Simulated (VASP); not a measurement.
# MnV3 (Fm-3m) in VASP: a series of runs

Runs on MnV3. Level: PBEsol. Tasks: single point.

All numbers are computed with VASP 6.6.1; they aren't measurements. Logs are shortened: lines on timing, memory, paths and dates and some standing lists are left out, and cuts for length are marked.

### Step 1. The cell of the first run

Symmetry: Fm-3m, No. 225, cubic system. The conventional cell has a = 5.824 Å, b = 5.824 Å, c = 5.824 Å, α = 90.00°, β = 90.00°, γ = 90.00°. Mn (site symmetry m-3m) has 14 V at 2.52 to 2.91 Å within 3.3 Å. V (site symmetry -43m) has 4 Mn at 2.52 Å and 10 V at 2.52 to 2.91 Å within 3.3 Å. V (site symmetry m-3m) has 8 V at 2.52 Å and 6 Mn at 2.91 Å within 3.3 Å.

### Step 2. Single point, PBEsol, collinear spin, ferromagnetic start

Contents of INCAR:

```
ALGO = Normal ; EDIFF = 1E-7
ENCUT = 520 ; GGA = PS
ISIF = 2 ; ISMEAR = 1
ISPIN = 2 ; LASPH = True
LCHARG = False ; LMAXMIX = 4
LORBIT = 11 ; LREAL = False
LWAVE = False ; MAGMOM = 5.2 2 2 2
NBANDS = 38 ; NELM = 150
PREC = Accurate ; SIGMA = 0.05
```

Contents of KPOINTS:

```
k-points
0
Gamma
  5 5 5
```

Contents of POSCAR:

```
MnV3
1.0
    0.0000000000      2.9121570000      2.9121570000
    2.9121570000      0.0000000000      2.9121570000
    2.9121570000      2.9121570000      0.0000000000
Mn V
1 3
Direct
    0.5000000000      0.5000000000      0.5000000000
    0.7500000000      0.7500000000      0.7500000000
    0.2500000000      0.2500000000      0.2500000000
    0.0000000000      0.0000000000      0.0000000000
```

Potentials or basis: VASP PAW PBE potentials, release 64 (Mn_pv, V_sv).

Launch:

```sh
> cat potpaw_PBE.64/Mn_pv/POTCAR potpaw_PBE.64/V_sv/POTCAR > POTCAR
> mpirun -np 1 vasp_std > vasp.out
```

OUTCAR:

```text
EDIFF = 1E-7
   ENCUT = 520
   GGA = PS
   ISIF = 2
   ISMEAR = 1
   ISPIN = 2
   LASPH = True
   LORBIT = 11
   LREAL = False
   NELM = 150
   PREC = Accurate

 ion  position               nearest neighbor table
   1  0.500  0.500  0.500-   3 2.52   3 2.52   3 2.52   2 2.52   2 2.52   2 2.52   3 2.52   2 2.52
                             4 2.91   4 2.91   4 2.91   4 2.91   4 2.91   4 2.91
   2  0.750  0.750  0.750-   1 2.52   1 2.52   1 2.52   4 2.52   4 2.52   4 2.52   4 2.52   1 2.52
                             3 2.91   3 2.91   3 2.91   3 2.91   3 2.91   3 2.91
   3  0.250  0.250  0.250-   4 2.52   4 2.52   4 2.52   1 2.52   1 2.52   1 2.52   4 2.52   1 2.52
                             2 2.91   2 2.91   2 2.91   2 2.91   2 2.91   2 2.91
   4  0.000  0.000  0.000-   2 2.52   2 2.52   2 2.52   3 2.52   3 2.52   3 2.52   3 2.52   2 2.52
                             1 2.91   1 2.91   1 2.91   1 2.91   1 2.91   1 2.91

  LATTYP: Found a face centered cubic cell.
 ALAT       =     5.8243140000

  Lattice vectors:

 A1 = (   0.0000000000,   2.9121570000,   2.9121570000)
 A2 = (   2.9121570000,   0.0000000000,   2.9121570000)
 A3 = (   2.9121570000,   2.9121570000,   0.0000000000)

Analysis of symmetry for initial positions (statically):
=====================================================================
 Subroutine PRICEL returns:
 Original cell was already a primitive cell.

 Routine SETGRP: Setting up the symmetry group for a
 face centered cubic supercell.

 Subroutine GETGRP returns: Found 48 space group operations
 (whereof 48 operations were pure point group operations)
 out of a pool of 48 trial point group operations.

The static configuration has the point symmetry O_h .

Analysis of symmetry for dynamics (positions and initial velocities):
=====================================================================
 Subroutine PRICEL returns:
 Original cell was already a primitive cell.

 Routine SETGRP: Setting up the symmetry group for a
 face centered cubic supercell.

 Subroutine GETGRP returns: Found 48 space group operations
 (whereof 48 operations were pure point group operations)
 out of a pool of 48 trial point group operations.

The dynamic configuration has the point symmetry O_h .

Analysis of structural, dynamic, and magnetic symmetry:
=====================================================================
 Subroutine PRICEL returns:
[... 123 lines left out ...]
   GGA     = PS    functional components
   LHFCALC =     F    Hartree Fock is set to
   AEXX    =    0.0000 exact exchange contribution
   IVDW    =     0    specifies the selected vdW correction
   LEPSILON=     F    determine dielectric tensor
   LRPA    =     F    only Hartree local field effects (RPA)
 spin polarized calculation
 Methfessel and Paxton  Order N= 1 SIGMA  =   0.05
  energy-cutoff  :      520.00
  volume of cell :       49.39
 maximum number of plane-waves:      1363
   NGX = 15   NGY = 15   NGZ = 15

 number of electron      52.0000001 magnetization       0.0287289

 number of electron      52.0000001 magnetization      -0.1333709

 Free energy of the ion-electron system (eV)
  ---------------------------------------------------
  ext. energy  EPLUGINS =         0.00000000
  ---------------------------------------------------
  free energy    TOTEN  =       -39.23895463 eV

  energy without entropy =      -39.23785847  energy(sigma->0) =      -39.23858924

 E-fermi :  10.0525     XC(G=0): -13.5059

 val. band max:       10.0341292604   @ k =  -0.4000   0.4000   0.0000
 cond. band min:      10.0694109787   @ k =  -0.4000   0.4000   0.2000
 fundamental gap:      0.0352817183
 Fermi energy:        10.0525466913

 spin component 1

 k-point     1 :       0.0000    0.0000    0.0000
  band No.  band energies     occupation
      1     -53.3577      1.00000
      2     -53.2064      1.00000
      3     -52.9413      1.00000
      4     -37.4109      1.00000
      5     -37.4109      1.00000
      6     -37.4109      1.00000
[... 399 lines left out ...]
     37      14.3329      0.00000
     38      14.5827      0.00000
 Fermi energy:        10.0525466913

 spin component 2

 k-point     1 :       0.0000    0.0000    0.0000
  band No.  band energies     occupation
      1     -53.3988      1.00000
      2     -53.2482      1.00000
      3     -52.9798      1.00000
      4     -37.3750      1.00000
      5     -37.3750      1.00000
      6     -37.3750      1.00000
[... 399 lines left out ...]
     37      14.3045      0.00000
     38      14.5479      0.00000

------------------------ aborting loop because EDIFF is reached ----------------------------------------

  FORCE on cell =-STRESS in cart. coord.  units (eV):
  Direction    XX          YY          ZZ          XY          YZ          ZX
  --------------------------------------------------------------------------------------
  -------------------------------------------------------------------------------------
  Total       -1.3522307     -1.3522307     -1.3522307      0.0000000     -0.0000000      0.0000000
  in kB      -43.8618579    -43.8618579    -43.8618579      0.0000000     -0.0000000      0.0000000
  external PRESSURE =     -43.8618579 kB  Pullay stress =       0.0000000 kB

 VOLUME and BASIS-vectors are now :
 -----------------------------------------------------------------------------
  energy-cutoff  :      520.00
  volume of cell :       49.39
      direct lattice vectors                 reciprocal lattice vectors
     0.000000000  2.912157000  2.912157000    -0.171694040  0.171694040  0.171694040
     2.912157000  0.000000000  2.912157000     0.171694040 -0.171694040  0.171694040
     2.912157000  2.912157000  0.000000000     0.171694040  0.171694040 -0.171694040

 POSITION                                       TOTAL-FORCE (eV/Angst)
 -----------------------------------------------------------------------------------
      2.91216      2.91216      2.91216        -0.000000     -0.000000     -0.000000
      4.36824      4.36824      4.36824        -0.000000     -0.000000     -0.000000
      1.45608      1.45608      1.45608         0.000000      0.000000      0.000000
      0.00000      0.00000      0.00000        -0.000000     -0.000000     -0.000000
 -----------------------------------------------------------------------------------
    total drift:                                0.000000     -0.000000      0.000000

  FREE ENERGIE OF THE ION-ELECTRON SYSTEM (eV)
  ---------------------------------------------------
  free  energy   TOTEN  =       -39.2389546289 eV

  energy  without entropy=      -39.2378584702  energy(sigma->0) =      -39.23858924

 total charge

# of ion       s       p       d       tot
------------------------------------------
    1        0.419   6.375   5.129  11.923
    2        2.355   6.259   3.106  11.721
    3        2.355   6.259   3.106  11.721
    4        2.354   6.236   3.196  11.786
--------------------------------------------------
tot          7.484  25.129  14.537  47.150

 magnetization (x)

# of ion       s       p       d       tot
------------------------------------------
    1        0.001  -0.001   0.034   0.034
    2       -0.001  -0.003  -0.043  -0.047
    3       -0.001  -0.003  -0.043  -0.047
    4       -0.001  -0.007  -0.038  -0.046
--------------------------------------------------
tot         -0.002  -0.014  -0.091  -0.107
```

It took 59 s on 1 thread of AMD EPYC 7R43 (Zen 3), shared host; peak memory 0.18 GiB.

What came out:

- Free energy: -39.2390 eV
- Pressure: -4.4 GPa
- Net moment: -0.13 μB per cell
- Site moments: Mn +0.03; V -0.05 μB
- Valence electrons inside the program's atomic spheres: Mn 11.92; V 11.72, 11.79 (each value once)

Caveat: the k points lie up to 0.37 Å⁻¹ apart; the moments typed at the start vanished in this run; the PAW data sets were made with another functional, which shifts forces and pressure a little.

### Step 3. Single point, PBEsol, collinear spin, ferromagnetic start

Contents of INCAR:

```
SYSTEM = MnV3
PREC = Accurate
ENCUT = 520
EDIFF = 1E-6
ISMEAR = 1
SIGMA = 0.05
LREAL = .False.
LASPH = .True.
NELM = 150
ALGO = Normal
ISIF = 2
LWAVE = .False.
LCHARG = .False.
ISPIN = 2
MAGMOM = 5.2 2 2 2
LORBIT = 11
LMAXMIX = 4
GGA = PS
NBANDS = 38
```

Contents of KPOINTS:

```
Automatic mesh
0
Gamma
  5 5 5
  0 0 0
```

POSCAR is that of step 2.

Potentials or basis: VASP PAW PBE potentials, release 64 (Mn_pv, V_sv).

Launch:

```sh
> cat potpaw_PBE.64/Mn_pv/POTCAR potpaw_PBE.64/V_sv/POTCAR > POTCAR
> mpirun -np 1 vasp_std > vasp.out
```

OUTCAR:

```text
SYSTEM = MnV3
   PREC = Accurate
   ENCUT = 520
   EDIFF = 1E-6
   ISMEAR = 1
   LREAL = .False.
   LASPH = .True.
   NELM = 150
   ISIF = 2
   ISPIN = 2
   LORBIT = 11
   GGA = PS

 ion  position               nearest neighbor table
   1  0.500  0.500  0.500-   3 2.52   3 2.52   3 2.52   2 2.52   2 2.52   2 2.52   3 2.52   2 2.52
                             4 2.91   4 2.91   4 2.91   4 2.91   4 2.91   4 2.91
   2  0.750  0.750  0.750-   1 2.52   1 2.52   1 2.52   4 2.52   4 2.52   4 2.52   4 2.52   1 2.52
                             3 2.91   3 2.91   3 2.91   3 2.91   3 2.91   3 2.91
   3  0.250  0.250  0.250-   4 2.52   4 2.52   4 2.52   1 2.52   1 2.52   1 2.52   4 2.52   1 2.52
                             2 2.91   2 2.91   2 2.91   2 2.91   2 2.91   2 2.91
   4  0.000  0.000  0.000-   2 2.52   2 2.52   2 2.52   3 2.52   3 2.52   3 2.52   3 2.52   2 2.52
                             1 2.91   1 2.91   1 2.91   1 2.91   1 2.91   1 2.91

[... 1041 lines left out ...]
      2.91216      2.91216      2.91216        -0.000000     -0.000000      0.000000
      4.36824      4.36824      4.36824         0.000000      0.000000      0.000000
      1.45608      1.45608      1.45608        -0.000000     -0.000000     -0.000000
      0.00000      0.00000      0.00000        -0.000000     -0.000000      0.000000
 -----------------------------------------------------------------------------------
    total drift:                                0.000000     -0.000000      0.000000

  FREE ENERGIE OF THE ION-ELECTRON SYSTEM (eV)
  ---------------------------------------------------
  free  energy   TOTEN  =       -39.2389546984 eV

  energy  without entropy=      -39.2378672283  energy(sigma->0) =      -39.23859221

 total charge

# of ion       s       p       d       tot
------------------------------------------
    1        0.419   6.375   5.129  11.923
    2        2.355   6.259   3.106  11.721
    3        2.355   6.259   3.106  11.721
    4        2.354   6.236   3.195  11.786
--------------------------------------------------
tot          7.484  25.129  14.537  47.150

 magnetization (x)

# of ion       s       p       d       tot
------------------------------------------
    1        0.001  -0.001   0.034   0.034
    2       -0.001  -0.003  -0.043  -0.047
    3       -0.001  -0.003  -0.043  -0.047
    4       -0.001  -0.007  -0.039  -0.046
--------------------------------------------------
tot         -0.002  -0.014  -0.091  -0.107
```

stdout:

```text
POSCAR found type information on POSCAR MnV
 POSCAR found :  2 types and       4 ions
 scaLAPACK will be used
 -----------------------------------------------------------------------------
|                                                                             |
|                                                                             |
|     You enforced a specific xc type in the INCAR file but a different       |
|     I HOPE YOU KNOW WHAT YOU ARE DOING!                                     |
|                                                                             |
 -----------------------------------------------------------------------------

 LDA part: xc-table for (Slater+PW92), standard interpolation
 POSCAR, INCAR and KPOINTS ok, starting setup
 FFT: planning ... GRIDC
 FFT: planning ... GRID_SOFT
 FFT: planning ... GRID
 WAVECAR not read
 entering main loop
```

Wall time 57 s (1 thread of AMD EPYC 7R43 (Zen 3), shared host); peak memory 0.18 GiB.

Results:

```
Free energy                                           : -39.2390 eV
Pressure                                              : -4.4 GPa
Net moment                                            : -0.13 μB per cell
Site moments                                          : Mn +0.03; V -0.05 μB
Valence electrons inside the program's atomic spheres : Mn 11.92; V 11.72, 11.79 (each value once)
```

Caveat: the k points lie up to 0.37 Å⁻¹ apart; the moments typed at the start vanished in this run; the PAW data sets were made with another functional, which shifts forces and pressure a little.
